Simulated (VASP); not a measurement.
Given:

```xyz
2
Lattice="1.3655 -2.3651 0.0000 1.3655 2.3651 0.0000 0.0000 0.0000 4.3062" Properties=species:S:1:pos:R:3 pbc="T T T"
Os     1.3655     0.7884     1.0766
Os     1.3655    -0.7884     3.2297
```

All values below come from PBEsol GGA, VASP's PBE PAW potentials (set 64) (plane waves; VASP 6.6.1). Run with 530 eV cut-off, 14×14×8 Γ-centred mesh, first-order Methfessel-Paxton smearing of 0.10 eV, potentials Os.

Finite-difference elastic constants of metals are sensitive to mesh and smearing; shear constants can be off by tens of GPa.

Problem. Give the elastic stiffness tensor with the ions relaxed (GPa, in the frame of the cell).

Solution. 
```tsv
	xx	yy	zz	yz	xz	xy
xx	752	301	252	0.0	0.0	0.0
yy	301	752	252	0.0	0.0	0.0
zz	252	252	895	0.0	0.0	0.0
yz	0.0	0.0	0.0	280	0.0	0.0
xz	0.0	0.0	0.0	0.0	280	0.0
xy	0.0	0.0	0.0	0.0	0.0	225
```

Problem. What does the run give for the Hill bulk modulus, Hill shear modulus, Young's modulus, Poisson's ratio?

Solution. 
```
Quantity             Result
------------------  -------
Hill bulk modulus   445 GPa
Hill shear modulus  261 GPa
Young's modulus     655 GPa
Poisson's ratio       0.254
```

Measured: C11 763 GPa at 0 K (computed value off by -1.5 %), C12 228 GPa at 0 K (computed value off by +32.0 %), C13 218 GPa at 0 K (computed value off by +15.5 %), C33 843 GPa at 0 K (computed value off by +6.2 %), C44 269 GPa at 0 K (computed value off by +4.0 %), as given by Zhong-Li Liu et al., Computational Materials Science (2023), arXiv:2002.00005 [extrapolated to 0 K (read from the set's bulk modulus against the primary's abstract: 410 GPa at 0 K, 405 at 300 K)].

The compound is Os in the hcp structure. It was relaxed first.
